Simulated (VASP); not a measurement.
# YHSe (P1) in VASP: a series of runs

YHSe is run at these levels: r2SCAN+D3(BJ); tasks: single point.

All numbers are computed with VASP 6.6.1; they aren't measurements. Logs are shortened: lines on timing, memory, paths and dates and some standing lists are left out, and cuts for length are marked.

## (1) The cell of the first run

The typed cell holds 3 atoms: a = 3.883 Å, b = 3.823 Å, c = 3.878 Å, α = 89.99°, β = 90.35°, γ = 120.53°.

## (2) Single point, r2SCAN+D3(BJ)

POSCAR

```
YHSe
1.0
    3.8825300000     -0.0007100000     -0.0118200000
   -1.9418800000      3.2935500000      0.0001200000
   -0.0120500000     -0.0068100000      3.8780000000
Y H Se
1 1 1
Direct
    0.0029800000      0.0096900000      0.0012300000
    0.3328800000      0.6627700000      0.9985200000
    0.6673129260      0.3368414653      0.4934241102
```

INCAR.step1

```
  ALGO = Normal
  EDIFF = 1E-5
  ENCUT = 550
  GGA = PE
  GGA_COMPAT = False
  ISMEAR = 0
  LASPH = True
  LCHARG = False
  LREAL = False
  LWAVE = True
  NBANDS = 16
  NELM = 120
  PREC = Accurate
  SIGMA = 0.01
```

INCAR.step2

```
  ALGO = Normal
  EDIFF = 1E-6
  ENCUT = 550
  GGA_COMPAT = False
  ISIF = 2
  ISMEAR = 0
  ISTART = 1
  IVDW = 12
  LASPH = True
  LCHARG = False
  LMIXTAU = True
  LREAL = False
  LWAVE = False
  METAGGA = R2SCAN
  NBANDS = 16
  NELM = 120
  PREC = Accurate
  SIGMA = 0.01
  VDW_A1 = 0.49484001
  VDW_A2 = 5.73083694
  VDW_S6 = 1.0
  VDW_S8 = 0.78981345
```

KPOINTS

```
k-points
0
Gamma
  4 4 4
```

Potentials or basis: VASP PAW PBE potentials, release 64 (Y_sv, H, Se).

Command:

```
cat potpaw_PBE.64/Y_sv/POTCAR potpaw_PBE.64/H/POTCAR potpaw_PBE.64/Se/POTCAR > POTCAR
cp INCAR.step1 INCAR
mpirun -np 1 vasp_std > vasp.out
cp INCAR.step2 INCAR
mpirun -np 1 vasp_std > vasp.out
```

OUTCAR:

```text
EDIFF = 1E-6
   ENCUT = 550
   ISIF = 2
   ISMEAR = 0
   ISTART = 1
   IVDW = 12
   LASPH = True
   LREAL = False
   METAGGA = R2SCAN
   NELM = 120
   PREC = Accurate
 IVDW          = 12

 ion  position               nearest neighbor table
   1  0.003  0.010  0.001-   2 2.15   2 2.24   2 2.26   3 2.92   3 2.93   3 2.93   3 2.96   3 2.96
                             3 2.98
   2  0.333  0.663  0.999-   1 2.15   1 2.24   1 2.26
   3  0.667  0.337  0.493-   1 2.92   1 2.93   1 2.93   1 2.96   1 2.96   1 2.98

  LATTYP: Found a triclinic cell.
 ALAT       =     3.8825480573
 B/A-ratio  =     0.9847650534
 C/A-ratio  =     0.9988349515
 COS(alpha) =     0.0000968447
 COS(beta)  =     0.0061512895
 COS(gamma) =     0.5080490716

  Lattice vectors:

 A1 = (   3.8825300000,  -0.0007100000,  -0.0118200000)
 A2 = (   1.9418800000,  -3.2935500000,  -0.0001200000)
 A3 = (   0.0120500000,   0.0068100000,  -3.8780000000)

Analysis of symmetry for initial positions (statically):
=====================================================================
 Subroutine PRICEL returns:
 Original cell was already a primitive cell.

 Routine SETGRP: Setting up the symmetry group for a
 triclinic supercell.

 Subroutine GETGRP returns: Found  1 space group operations
 (whereof  1 operations were pure point group operations)
 out of a pool of  2 trial point group operations.

The static configuration has the point symmetry C_1 .

Analysis of symmetry for dynamics (positions and initial velocities):
=====================================================================
 Subroutine PRICEL returns:
 Original cell was already a primitive cell.

 Routine SETGRP: Setting up the symmetry group for a
 triclinic supercell.

 Subroutine GETGRP returns: Found  1 space group operations
 (whereof  1 operations were pure point group operations)
 out of a pool of  2 trial point group operations.

The dynamic configuration has the point symmetry C_1 .

 Subroutine INISYM returns: Found  1 space group operations
 (whereof  1 operations are pure point group operations),
 and found     1 'primitive' translations

----------------------------------------------------------------------------------------

                                     Primitive cell

  volume of cell :      49.5832

  direct lattice vectors                    reciprocal lattice vectors
     3.882530000 -0.000710000 -0.011820000     0.257595034  0.151878221  0.001067125
    -1.941880000  3.293550000  0.000120000     0.000057154  0.303657428  0.000533418
    -0.012050000 -0.006810000  3.878000000     0.000785138  0.000453523  0.257868115

  length of vectors
     3.882548057  3.823397645  3.878024701     0.299037346  0.303657902  0.257869709

  position of ions in fractional coordinates (direct lattice)
     0.002980000  0.009690000  0.001230000
     0.332880000  0.662770000  0.998520000
     0.667312926  0.336841465  0.493424110

  ion indices of the primitive-cell ions
   primitive index   ion index
                 1           1
                 2           2
                 3           3

----------------------------------------------------------------------------------------

 KPOINTS: k-points

Automatic generation of k-mesh.
 Grid dimensions read from file:
 generate k-points for:    4    4    4

 Generating k-lattice:

  Cartesian coordinates                     Fractional coordinates (reciprocal lattice)
     0.064398758  0.037969555  0.000266781     0.250000000  0.000000000  0.000000000
     0.000014288  0.075914357  0.000133355     0.000000000  0.250000000  0.000000000
     0.000196285  0.000113381  0.064467029     0.000000000 -0.000000000  0.250000000

  Length of vectors
     0.074759337  0.075914475  0.064467427

  Shift w.r.t. Gamma in fractional coordinates (k-lattice)
     0.000000000  0.000000000  0.000000000

 Subroutine IBZKPT returns following result:
 ===========================================

 Found     36 irreducible k-points:

 Following reciprocal coordinates:
            Coordinates               Weight
  0.000000  0.000000  0.000000      1.000000
  0.250000  0.000000 -0.000000      2.000000
  0.500000  0.000000 -0.000000      1.000000
  0.000000  0.250000  0.000000      2.000000
  0.250000  0.250000 -0.000000      2.000000
  0.500000  0.250000 -0.000000      2.000000
[... 16 lines left out ...]
  0.000000 -0.250000  0.250000      2.000000
  0.250000 -0.250000  0.250000      2.000000
 [... further k-points ...]
   k-points           NKPTS =     36   k-points in BZ     NKDIM =     36   number of bands    NBANDS=     16
   number of dos      NEDOS =    301   number of ions     NIONS =      3
   total plane-waves  NPLWV =  27000
   dimension x,y,z NGX =    30 NGY =   30 NGZ =   30
   dimension x,y,z NGXF=    60 NGYF=   60 NGZF=   60
   ions per type =               1   1   1
   NGX,Y,Z   is equivalent  to a cutoff of  12.85, 13.04, 12.86 a.u.
   NGXF,Y,Z  is equivalent  to a cutoff of  25.69, 26.09, 25.72 a.u.
 SYSTEM =  unknown system
   PREC   = accura    normal or accurate (medium, high low for compatibility)
   ISTART =      1    job   : 0-new  1-cont  2-samecut
   ICHARG =      0    charge: 1-file 2-atom 10-const
   ISPIN  =      1    spin polarized calculation?
   LNONCOLLINEAR =      F non collinear calculations
   LSORBIT =      F    spin-orbit coupling
   LASPH  =      T    aspherical Exc in radial PAW
   ENCUT  =  550.0 eV  40.42 Ry    6.36 a.u.   7.42  7.31  7.42*2*pi/ulx,y,z
   NELM   =    120;   NELMIN=  2; NELMDL=  0     # of ELM steps
   EDIFF  = 0.1E-05   stopping-criterion for ELM
   LREAL  =      F    real-space projection
   EDIFFG = 0.1E-04   stopping-criterion for IOM
   NSW    =      0    number of steps for IOM
   IBRION =     -1    ionic relax: 0-MD 1-quasi-New 2-CG
   NFREE  =      0    steps in history (QN), initial steepest desc. (CG)
   ISIF   =      2    stress and relaxation
   ISYM   =      2    0-nonsym 1-usesym 2-fastsym
   POTIM  = 0.5000    time-step for ionic-motion
   TEBEG  =    0.0;   TEEND  =   0.0 temperature during run
   PSTRESS=    0.0 pullay stress
   NELECT =      18.0000    total number of electrons
   NUPDOWN=      -1.0000    fix difference up-down
   EMIN   =  10.00;   EMAX   =-10.00  energy-range for DOS
   EFERMI =   0.00;   METHOD = LEGACY
   ISMEAR =     0;   SIGMA  =   0.01  broadening in eV -4-tet -1-fermi 0-gaus
   EFERMI_NEDOS =   21; number of points for ismear=-14 and -15
   IALGO  =     38    algorithm
   IMIX   =      4    mixing-type and parameters
     AMIX     =   0.40;   BMIX     =  1.00
     AMIX_MAG =   1.60;   BMIX_MAG =  1.00
  volume/ion in A,a.u.               =      16.53       111.53
  Fermi-wavevector in a.u.,A,eV,Ry     =   1.167851  2.206919 18.556661  1.363876
  Thomas-Fermi vector in A             =   2.304346
   LORBIT       =      0    0 simple, 1 ext, 2 COOP (PROOUT), +10 PAW based schemes
   METAGGA = R2SCAN    functional components
   LHFCALC =     F    Hartree Fock is set to
   AEXX    =    0.0000 exact exchange contribution
   IVDW    =    12    specifies the selected vdW correction
   LEPSILON=     F    determine dielectric tensor
   LRPA    =     F    only Hartree local field effects (RPA)
 non-spin polarized calculation
 Gauss-broadening in eV      SIGMA  =   0.01
  energy-cutoff  :      550.00
  volume of cell :       49.58
 maximum number of plane-waves:      1505
 NGX is ok and might be reduce to    30
   NGX = 15   NGY = 15   NGZ = 15

 number of electron      17.9999999 magnetization

 Free energy of the ion-electron system (eV)
  ---------------------------------------------------
  ext. energy  EPLUGINS =         0.00000000
  ---------------------------------------------------
  free energy    TOTEN  =       -43.02542213 eV

  energy without entropy =      -43.02542213  energy(sigma->0) =      -43.02542213

 E-fermi :   3.9443     XC(G=0): -10.7795

 val. band max:        3.7528387585   @ k =   0.0000  -0.0000   0.5000
 cond. band min:       5.7181175386   @ k =   0.0000   0.0000   0.0000
 fundamental gap:      1.9652787800
 Fermi energy:         3.9443243163

 k-point     1 :       0.0000    0.0000    0.0000
  band No.  band energies     occupation
      1     -39.6861      2.00000
      2     -19.0101      2.00000
      3     -18.9170      2.00000
      4     -18.8914      2.00000
      5      -9.8066      2.00000
      6       0.2666      2.00000
[... 8 lines left out ...]
     15      11.6892      0.00000
     16      13.4356      0.00000

 k-point     2 :       0.2500    0.0000   -0.0000
  band No.  band energies     occupation
      1     -39.6752      2.00000
      2     -19.0761      2.00000
      3     -18.9886      2.00000
      4     -18.9301      2.00000
      5      -9.3524      2.00000
      6      -0.6685      2.00000
[... 8 lines left out ...]
     15      12.3115      0.00000
     16      13.9442      0.00000

 k-point     3 :       0.5000    0.0000   -0.0000
  band No.  band energies     occupation
      1     -39.6642      2.00000
      2     -19.2343      2.00000
      3     -18.9671      2.00000
      4     -18.9605      2.00000
      5      -8.8590      2.00000
      6      -1.5734      2.00000
[... 8 lines left out ...]
     15      10.7237      0.00000
     16      15.0703      0.00000

 k-point     4 :       0.0000    0.2500    0.0000
  band No.  band energies     occupation
      1     -39.6741      2.00000
      2     -19.0674      2.00000
      3     -18.9873      2.00000
      4     -18.9519      2.00000
      5      -9.3375      2.00000
      6      -0.6422      2.00000
[... 8 lines left out ...]
     15      12.2803      0.00000
     16      14.2050      0.00000
[... 324 lines left out ...]
 k-point    22 :      -0.2500    0.5000    0.2500
  band No.  band energies     occupation
      1     -39.6587      2.00000
      2     -19.1490      2.00000
      3     -19.0512      2.00000
      4     -19.0204      2.00000
      5      -8.8253      2.00000
      6      -0.7172      2.00000
[... 8 lines left out ...]
     15      10.9663      0.00000
     16      13.9397      0.00000

 k-point    23 :       0.0000   -0.2500    0.2500
  band No.  band energies     occupation
      1     -39.6694      2.00000
      2     -19.0929      2.00000
      3     -19.0429      2.00000
      4     -18.9416      2.00000
      5      -9.1112      2.00000
      6      -0.8798      2.00000
[... 8 lines left out ...]
     15      11.8571      0.00000
     16      14.4504      0.00000

 k-point    24 :       0.2500   -0.2500    0.2500
  band No.  band energies     occupation
      1     -39.6705      2.00000
      2     -19.0960      2.00000
      3     -19.0528      2.00000
      4     -18.9170      2.00000
      5      -9.1210      2.00000
      6      -0.9688      2.00000
[... 8 lines left out ...]
     15      11.6942      0.00000
     16      14.2715      0.00000

 [... further k-points ...]

------------------------ aborting loop because EDIFF is reached ----------------------------------------

 Edisp (eV)   -0.44311

 E8    (eV) :    -0.1593

  FORCE on cell =-STRESS in cart. coord.  units (eV):
  Direction    XX          YY          ZZ          XY          YZ          ZX
  --------------------------------------------------------------------------------------
  -------------------------------------------------------------------------------------
  Total      -0.75170     0.16722     0.17862     0.01117     0.06579     0.12842
  in kB     -24.28953     5.40325     5.77181     0.36099     2.12587     4.14974
  external pressure =       -4.37 kB  Pullay stress =        0.00 kB

 VOLUME and BASIS-vectors are now :
 -----------------------------------------------------------------------------
  energy-cutoff  :      550.00
  volume of cell :       49.58
      direct lattice vectors                 reciprocal lattice vectors
     3.882530000 -0.000710000 -0.011820000     0.257595034  0.151878221  0.001067125
    -1.941880000  3.293550000  0.000120000     0.000057154  0.303657428  0.000533418
    -0.012050000 -0.006810000  3.878000000     0.000785138  0.000453523  0.257868115

 POSITION                                       TOTAL-FORCE (eV/Angst)
 -----------------------------------------------------------------------------------
     -0.00726      0.03190      0.00474         0.036971     -0.243256     -0.169236
     -0.00664      2.17583      3.86841        -0.042692      0.197532     -0.020348
      1.93081      1.10557      1.90565         0.005721      0.045724      0.189584
 -----------------------------------------------------------------------------------
    total drift:                                0.000194     -0.001456      0.000072

  FREE ENERGIE OF THE ION-ELECTRON SYSTEM (eV)
  ---------------------------------------------------
  free  energy   TOTEN  =       -43.4685309733 eV

  energy  without entropy=      -43.4685309733  energy(sigma->0) =      -43.46853097
```

It took 2.5 min on 1 thread of Intel Xeon 8481C, shared host; peak memory 0.22 GiB.

What came out:

```yaml
Free_energy: -43.4685 eV
Pressure: -0.4 GPa
Largest_force: 0.299 eV/Å
Band_gap_on_the_k_mesh: 1.97 eV (least direct gap 2.24 eV)
Dispersion_energy_per_atom: -0.148 eV
```

Forces on the atoms (eV/Å):
```
Y    0.037 -0.243 -0.169
H   -0.043  0.198 -0.020
Se   0.006  0.046  0.190
```

Levels at points of the mesh, in eV from the valence-band top:
```
           k point  band 6  band 7  band 8  band 9  band 10  band 11  band 12  band 13
(0.00, 0.00, 0.00)   -3.49   -1.59   -1.56   -1.44     1.97     4.24     4.50     4.56
(0.50, 0.00, 0.00)   -5.33   -2.29   -2.03   -1.39     3.26     3.97     5.02     5.20
(0.00, 0.50, 0.00)   -5.27   -2.25   -1.99   -1.54     3.23     3.84     4.90     5.06
(0.50, 0.50, 0.00)   -5.34   -2.31   -2.04   -1.38     3.32     3.97     5.03     5.22
(0.00, 0.00, 0.50)   -6.29   -1.21   -1.04    0.00     2.24     2.44     4.26     4.28
(0.50, 0.00, 0.50)   -3.86   -3.59   -3.23   -2.22     4.32     5.35     5.60     6.66
(0.00, 0.50, 0.50)   -3.88   -3.61   -3.13   -2.41     4.25     5.47     5.60     6.67
(0.50, 0.50, 0.50)   -3.88   -3.59   -3.23   -2.21     4.32     5.35     5.61     6.67
```

Caveat: the k points lie up to 0.47 Å⁻¹ apart; the PAW data sets were made with another functional, which shifts forces and pressure a little. A k mesh can miss the band edges.

## (3) Single point, r2SCAN+D3(BJ)

Edit POSCAR of step 2 so:

```diff
@@ -10,2 +10,2 @@
     0.3328800000      0.6627700000      0.9985200000
-    0.6673129260      0.3368414653      0.4934241102
+    0.6673257315      0.3368478663      0.4965185275
```

INCAR.step1

```
SYSTEM = YHSe
PREC     = Accurate       ! precision mode
ENCUT    = 550            ! plane-wave cutoff, eV
ISMEAR   = 0              ! smearing method
SIGMA    = 0.01           ! smearing width, eV
LREAL    = .FALSE.        ! projectors in reciprocal space
LASPH    = .TRUE.         ! aspherical terms in the spheres
NELM     = 120            ! most SCF steps
NBANDS   = 16             ! bands
GGA      = PE             ! functional
ALGO     = Normal         ! electronic algorithm
EDIFF    = 1E-5           ! SCF threshold, eV
LWAVE    = .TRUE.         ! write WAVECAR
LCHARG   = .FALSE.        ! write CHGCAR
GGA_COMPAT= .FALSE.
```

INCAR.step2

```
SYSTEM = YHSe
PREC     = Accurate       ! precision mode
ENCUT    = 550            ! plane-wave cutoff, eV
EDIFF    = 1E-6           ! SCF threshold, eV
ISMEAR   = 0              ! smearing method
SIGMA    = 0.01           ! smearing width, eV
LREAL    = .FALSE.        ! projectors in reciprocal space
LASPH    = .TRUE.         ! aspherical terms in the spheres
NELM     = 120            ! most SCF steps
ALGO     = Normal         ! electronic algorithm
ISIF     = 2              ! what is computed and relaxed
LWAVE    = .FALSE.        ! write WAVECAR
LCHARG   = .FALSE.        ! write CHGCAR
METAGGA  = R2SCAN         ! meta-GGA
LMIXTAU  = .TRUE.       
IVDW     = 12             ! dispersion correction
VDW_S6   = 1.0          
VDW_S8   = 0.78981345   
VDW_A1   = 0.49484001   
VDW_A2   = 5.73083694   
NBANDS   = 16             ! bands
ISTART   = 1            
GGA_COMPAT= .FALSE.
```

KPOINTS

```
regular mesh
0
G
  4 4 4
  0 0 0
```

Potentials or basis: VASP PAW PBE potentials, release 64 (Y_sv, H, Se).

Command:

```
cat potpaw_PBE.64/Y_sv/POTCAR potpaw_PBE.64/H/POTCAR potpaw_PBE.64/Se/POTCAR > POTCAR
cp INCAR.step1 INCAR
mpirun -np 1 vasp_std > vasp.out
cp INCAR.step2 INCAR
mpirun -np 1 vasp_std > vasp.out
```

Wall time 5.2 min (1 thread of Intel Xeon 8481C, shared host); peak memory 0.22 GiB.

It converged, with:

```
Free energy                : -43.4703 eV
Pressure                   : -0.5 GPa
Largest force              : 0.267 eV/Å
Band gap on the k mesh     : 1.96 eV (least direct gap 2.24 eV)
Dispersion energy per atom : -0.148 eV
```

Forces on the atoms (eV/Å):
```
Y    0.039 -0.242 -0.105
H   -0.042  0.198 -0.003
Se   0.004  0.045  0.108
```

Stress tensor (GPa, compression positive):
```
-2.45  0.03  0.42
 0.03  0.52  0.22
 0.42  0.22  0.55
```

Levels at points of the mesh, in eV from the valence-band top:
```
           k point  band 6  band 7  band 8  band 9  band 10  band 11  band 12  band 13
(0.00, 0.00, 0.00)   -3.49   -1.59   -1.56   -1.44     1.96     4.24     4.50     4.56
(0.50, 0.00, 0.00)   -5.33   -2.29   -2.03   -1.39     3.27     3.96     5.02     5.20
(0.00, 0.50, 0.00)   -5.27   -2.25   -1.99   -1.54     3.24     3.84     4.91     5.05
(0.50, 0.50, 0.00)   -5.34   -2.30   -2.04   -1.38     3.33     3.97     5.03     5.21
(0.00, 0.00, 0.50)   -6.29   -1.21   -1.04    0.00     2.24     2.44     4.26     4.28
(0.50, 0.00, 0.50)   -3.86   -3.59   -3.23   -2.22     4.32     5.35     5.60     6.67
(0.00, 0.50, 0.50)   -3.88   -3.61   -3.13   -2.41     4.25     5.47     5.60     6.68
(0.50, 0.50, 0.50)   -3.88   -3.59   -3.23   -2.21     4.32     5.35     5.61     6.67
```

Caveat: the k points lie up to 0.47 Å⁻¹ apart; the PAW data sets were made with another functional, which shifts forces and pressure a little.
